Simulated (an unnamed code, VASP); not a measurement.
# MnAu2 in two plane-wave programs, part 2 of 2

One calculation is typed for both programs; each brings its own data sets and cutoff. How far apart do they land?  The cell comes out of the VASP series on this material, whose earlier steps may have relaxed, scaled or displaced it; both programs get it as it stands.

VASP 6.6.1 and the unnamed code.

So far: Starting point; the unnamed code: relaxation of cell and atoms, PBE.

### Step 3. VASP: relaxation of cell and atoms, PBE

Level of this step: PBE, spin-polarised from a ferromagnetic start (one magnetic atom a cell); plane waves and PAW (Au, Mn_pv) (VASP).

The same cell, functional, mesh and smearing now go to VASP, with its own data sets and cutoff.

Lines of VASP's logs that name or quote its potential files are left out.

Contents of INCAR:

```
SYSTEM = MnAu2
PREC = Accurate
ENCUT = 450
EDIFF = 1E-06
NELM = 100
ISMEAR = 1
SIGMA = 0.15
LREAL = .FALSE.
ALGO = Normal
GGA = PE
NBANDS = 28
ISPIN = 2
MAGMOM = 0 0 4
LASPH = .TRUE.
LMAXMIX = 4
LORBIT = 11
LWAVE = .FALSE.
LCHARG = .FALSE.
KPAR = 4
IBRION = 2
NSW = 50
ISIF = 3
EDIFFG = -0.006
```

Contents of POSCAR:

```
MnAu2
1.0
   -1.6975475654      1.6975475654      4.3886081038
    1.6975475654     -1.6975475654      4.3886081038
    1.6975475654      1.6975475654     -4.3886081038
Au Mn
2 1
Direct
    0.3396681442      0.3396681442      0.0000000000
    0.6603318558      0.6603318558      0.0000000000
    0.0000000000      0.0000000000      0.0000000000
```

Contents of KPOINTS:

```
Automatic mesh
0
Gamma
14 14 14
0 0 0
```

PAW data sets: Au and Mn_pv (PBE family, release 64).

Launch:

```bash
$ mpirun -np 4 vasp_std
```

Numbers of over 12 decimals in the logs are rounded to 6 here.

What it wrote:

```text
[banner, memory and clock lines left out]
running    4 mpi-ranks, on    1 nodes
 distrk:  each k-point on    1 cores,    4 groups
 distr:  one band on    1 cores,    1 groups

 POSCAR found type information on POSCAR AuMn
 POSCAR found :  2 types and       3 ions
 LDA part: xc-table for (Slater+PW92), standard interpolation
 POSCAR, INCAR and KPOINTS ok, starting setup
 FFT: planning ... GRIDC
 FFT: planning ... GRID_SOFT
 FFT: planning ... GRID
 WAVECAR not read
 entering main loop
       N       E                     dE             d eps       ncg     rms          rms(c)
DAV:   1     0.274208832827E+03    0.27421E+03   -0.16855E+04 27912   0.120E+03
DAV:   2    -0.661043980806E+01   -0.28082E+03   -0.26374E+03 27900   0.333E+02
DAV:   3    -0.169594840522E+02   -0.10349E+02   -0.10199E+02 30420   0.717E+01
DAV:   4    -0.170671383102E+02   -0.10765E+00   -0.10760E+00 30504   0.716E+00
DAV:   5    -0.170691722673E+02   -0.20340E-02   -0.20339E-02 29548   0.988E-01    0.141E+01
DAV:   6    -0.161050289923E+02    0.96414E+00   -0.53382E+00 29276   0.259E+01    0.106E+01
DAV:   7    -0.158942206031E+02    0.21081E+00   -0.15078E+00 29404   0.250E+01    0.780E+00
DAV:   8    -0.157879913033E+02    0.10623E+00   -0.23839E-01 29436   0.543E+00    0.380E+00
DAV:   9    -0.157806748892E+02    0.73164E-02   -0.34963E-02 31504   0.242E+00    0.161E+00
DAV:  10    -0.157812852712E+02   -0.61038E-03   -0.12049E-02 29340   0.109E+00    0.183E-01
DAV:  11    -0.157813740336E+02   -0.88762E-04   -0.10027E-03 29304   0.342E-01    0.625E-02
DAV:  12    -0.157813880978E+02   -0.14064E-04   -0.13712E-04 29776   0.792E-02    0.398E-02
DAV:  13    -0.157813917123E+02   -0.36145E-05   -0.92123E-06 30048   0.216E-02    0.124E-02
DAV:  14    -0.157813914053E+02    0.30698E-06   -0.11995E-06 19872   0.856E-03
   1 F= -.15781391E+02 E0= -.15781471E+02  d E =-.157814E+02  mag=     4.0502
 curvature:   0.00 expect dE= 0.000E+00 dE for cont linesearch  0.000E+00
 trial: gam= 0.00000 g(F)=  0.349E-07 g(S)=  0.686E-05 ort = 0.000E+00 (trialstep = 0.100E+01)
 search vector abs. value=  0.690E-05
 bond charge predicted
       N       E                     dE             d eps       ncg     rms          rms(c)
DAV:   1    -0.157815134050E+02   -0.12169E-03   -0.19303E-03 29560   0.386E-01    0.900E-02
DAV:   2    -0.157814160278E+02    0.97377E-04   -0.35144E-04 29424   0.230E-01    0.826E-02
DAV:   3    -0.157814000304E+02    0.15997E-04   -0.52031E-05 29372   0.122E-01    0.297E-02
DAV:   4    -0.157813974469E+02    0.25836E-05   -0.61967E-06 29428   0.258E-02    0.136E-02
DAV:   5    -0.157813965129E+02    0.93400E-06   -0.83869E-07 18304   0.923E-03
   2 F= -.15781397E+02 E0= -.15781477E+02  d E =-.510757E-05  mag=     4.0510
 trial-energy change:   -0.000005  1 .order   -0.000003   -0.000007   -0.000000
 step:   1.0127(harm=  1.0127)  dis= 0.00003  next Energy=   -15.781395 (dE=-0.349E-05)
 reached required accuracy - stopping structural energy minimisation
```

Hardware: 4 MPI ranks of Intel Xeon 6975P-C (Granite Rapids), shared host.

Parts of OUTCAR (step 3):

```text
ion  position               nearest neighbor table
   1  0.340  0.340  0.000-   3 2.78   3 2.78   3 2.78   3 2.78   2 2.81   2 2.87   2 2.87   2 2.87
                             2 2.87   3 2.98
   2  0.660  0.660  0.000-   3 2.78   3 2.78   3 2.78   3 2.78   1 2.81   1 2.87   1 2.87   1 2.87
                             1 2.87   3 2.98
   3  0.000  0.000  0.000-   2 2.78   2 2.78   2 2.78   1 2.78   2 2.78   1 2.78   1 2.78   1 2.78
                             1 2.98   2 2.98

  LATTYP: Found a body centered tetragonal cell.
 ALAT       =     3.3950951308
 C/A-ratio  =     2.5852637023

 Subroutine GETGRP returns: Found 16 space group operations
 (whereof 16 operations were pure point group operations)

The static configuration has the point symmetry D_4h.

 Found    244 irreducible k-points:

   k-points           NKPTS =    244   k-points in BZ     NKDIM =    244   number of bands    NBANDS=     28

   dimension x,y,z NGX =    36 NGY =   36 NGZ =   36
   dimension x,y,z NGXF=    72 NGYF=   72 NGZF=   72

   ENCUT  =  450.0 eV  33.07 Ry    5.75 a.u.   8.65  8.65  8.65*2*pi/ulx,y,z

   NELECT =      35.0000    total number of electrons

 k-points in reciprocal lattice and weights: Automatic mesh
   0.00000000  0.00000000  0.00000000       0.000
   0.07142857 -0.00000000  0.00000000       0.003
   0.14285714  0.00000000  0.00000000       0.003
   0.21428571 -0.00000000  0.00000000       0.003
   0.28571429  0.00000000  0.00000000       0.003
   0.35714286 -0.00000000  0.00000000       0.003
   0.42857143 -0.00000000  0.00000000       0.003
   0.50000000 -0.00000000  0.00000000       0.001
   0.07142857  0.07142857  0.00000000       0.003
[...]
-0.42857143 -0.42857143  0.42857143       0.001
   0.50000000  0.50000000  0.50000000       0.000

 average (electrostatic) potential at core
       1 -65.2547       2 -65.2547       3 -66.2319

 E-fermi :   8.6125

 spin component 1
 k-point     1 :       0.0000    0.0000    0.0000
  band No.  band energies     occupation
    ...
     15       5.6890      1.00000
     16       6.0936      1.00000
     17       6.0936      1.00000
     18       6.4971      1.00000
     19       6.8764      1.00000
     20      10.7536     -0.00000
     21      11.0071     -0.00000
     22      17.6778      0.00000
     23      17.6778      0.00000
     24      17.8438      0.00000
    ...

 k-point     2 :       0.0714   -0.0000    0.0000
  band No.  band energies     occupation
    ...
     15       5.6777      1.00000
     16       6.0886      1.00000
     17       6.3213      1.00000
     18       6.4853      1.00000
     19       6.9348      1.00000
     20      10.4465     -0.00000
     21      11.5119     -0.00000
     22      16.2629      0.00000
     23      17.0849      0.00000
     24      17.3552      0.00000
    ...

 k-point     3 :       0.1429    0.0000    0.0000
  band No.  band energies     occupation
    ...
     15       5.7378      1.00000
     16       6.0771      1.00000
     17       6.4561      1.00000
     18       6.6174      1.00000
     19       7.0783      1.00000
     20      10.1553     -0.00000
     21      12.3386      0.00000
     22      14.3811      0.00000
     23      15.8918      0.00000
     24      17.1608      0.00000
    ...

 k-point     4 :       0.2143   -0.0000    0.0000
  band No.  band energies     occupation
    ...
     15       5.8239      1.00000
     16       6.0858      1.00000
     17       6.4228      1.00000
     18       6.8514      1.00000
     19       7.2103      1.00000
     20       9.8704     -0.00000
     21      12.5062      0.00000
     22      13.3403      0.00000
     23      14.9003      0.00000
     24      17.2229      0.00000
    ...

 k-point     5 :       0.2857    0.0000    0.0000
  band No.  band energies     occupation
    ...
     15       5.8914      1.00000
     16       6.1916      1.00000
     17       6.3958      1.00000
     18       7.0314      1.00000
     19       7.2354      1.00000
     20       9.4753     -0.00000
     21      10.8188     -0.00000
     22      13.6010      0.00000
     23      15.0225      0.00000
     24      17.5791      0.00000
    ...

 k-point     6 :       0.3571   -0.0000    0.0000
  band No.  band energies     occupation
    ...
     15       5.9447      1.00000
     16       6.3746      1.00000
     17       6.4205      1.00000
     18       7.1063      1.00000
     19       7.1879      1.00000
     20       8.8067     -0.03477
     21       9.4448     -0.00000
     22      13.1452      0.00000
     23      16.2973      0.00000
     24      18.2210      0.00000
    ...

  Total       -0.0151273     -0.0151273      0.0054657      0.0000000      0.0000000      0.0000000
  in kB       -0.4789055     -0.4789055      0.1730355      0.0000000      0.0000000      0.0000000
  external PRESSURE =      -0.2615919 kB  Pullay stress =       0.0000000 kB

  energy-cutoff  :      450.00
  volume of cell :       50.61
      direct lattice vectors                 reciprocal lattice vectors
    -1.697646865  1.697646865  4.390019863     0.000000000  0.294525328  0.113894701
     1.697646865 -1.697646865  4.390019863     0.294525328  0.000000000  0.113894701
     1.697646865  1.697646865 -4.390019863     0.294525328  0.294525328  0.000000000

 POSITION                                       TOTAL-FORCE (eV/Angst)
 -----------------------------------------------------------------------------------
      1.69765      1.69765     -1.40769        -0.000000     -0.000000      0.001690
      0.00000      0.00000      5.79771         0.000000      0.000000     -0.001690
      1.69765      1.69765     -4.39002         0.000000      0.000000      0.000000
 -----------------------------------------------------------------------------------
    total drift:                               -0.000000     -0.000000      0.000000

  FREE ENERGIE OF THE ION-ELECTRON SYSTEM (eV)
  ---------------------------------------------------
  free  energy   TOTEN  =       -15.7813965129 eV

  energy  without entropy=      -15.7816389897  energy(sigma->0) =      -15.78147734

 reached required accuracy - stopping structural energy minimisation

 total charge
# of ion       s       p       d       tot
------------------------------------------
    1        0.620   0.382   8.691   9.693
    2        0.620   0.382   8.691   9.693
    3        0.259   6.199   4.939  11.397
--------------------------------------------------
tot          1.498   6.963  22.322  30.783

 magnetization (x)
# of ion       s       p       d       tot
------------------------------------------
    1       -0.035  -0.026   0.093   0.031
    2       -0.035  -0.026   0.093   0.031
    3        0.029   0.017   3.839   3.884
--------------------------------------------------
tot         -0.042  -0.036   4.024   3.946

[... 6 further parts left out ...]
```

CONTCAR:

```
MnAu2
   1.00000000000000
    -1.6976468654234340    1.6976468654234340    4.3900198629945546
     1.6976468654234340   -1.6976468654234340    4.3900198629945546
     1.6976468654234340    1.6976468654234340   -4.3900198629945546
  Au              Mn
     2     1
Direct
     0.3396714512544839    0.3396714512544839    1.0000000000000000
     0.6603285487455161    0.6603285487455161    0.0000000000000000
     0.0000000000000000    0.0000000000000000    1.0000000000000000
```

The cell holds one magnetic atom, so no antiferromagnetic order fits into it. The run keeps the 16 symmetry operations of its start, so it cannot find a distortion of lower symmetry.

### Step 4. Side by side

Known differences besides the PAW data sets themselves: both relaxations stop at a tolerance, which leaves soft axes loose, and VASP keeps its plane-wave basis; the data sets hold 53 valence electrons in the unnamed code (default PAW (the set named soft_2) files) and 35 in VASP; the cutoff is 420 eV in the unnamed code and 450 eV in VASP; the unnamed code adds a Pulay correction to the stress that steers its cell, VASP none; site moments are counted in spheres of each program's own size. Total energies have different zeros and are not compared.

Compared:

```
                                         quantity  unnamed  VASP  difference
                                      volume (Å³)   50.69  50.61     +0.17 %
edge a after relaxation, in the typed setting (Å)   5.007  5.004     +0.07 %
                                total moment (μB)    4.05   4.05        0.00
                               moment on Mn3 (μB)    3.91   3.88       +0.03
                               moment on Au1 (μB)    0.05   0.03       +0.02
                               moment on Au2 (μB)    0.05   0.03       +0.02
```

The walks stopped with 0.02 GPa left in the unnamed code and -0.03 GPa in VASP; each walk ends within a tolerance, so the volume difference is uncertain by about these residues over the bulk modulus, most in soft cells.

### Step 5. Outcome

```yaml
difference_in_volume_relaxation_of_cell_and_atoms_pbe: 0.17 %
```

**Reading.** The difference in volume is 0.17 % (relaxation of cell and atoms, PBE), within the 1.2 % picked in this series as the mark of a large difference, as far as the stopping tolerances let one tell. How closely two codes agree says nothing of how well the functional describes the real material.

[Lines on the potential files, build, host, timing and source positions are cut from VASP's logs without a mark.]

[Logs are printed without paths, hosts, clocks, repeated set-up lines and the standing remarks that a program may print on its own settings, such as how far it seeks lower states.]

[Hosts, paths, dates, database ids (printed as entryN), source tags and the programs' standing remarks are cut or masked in the printed files.]
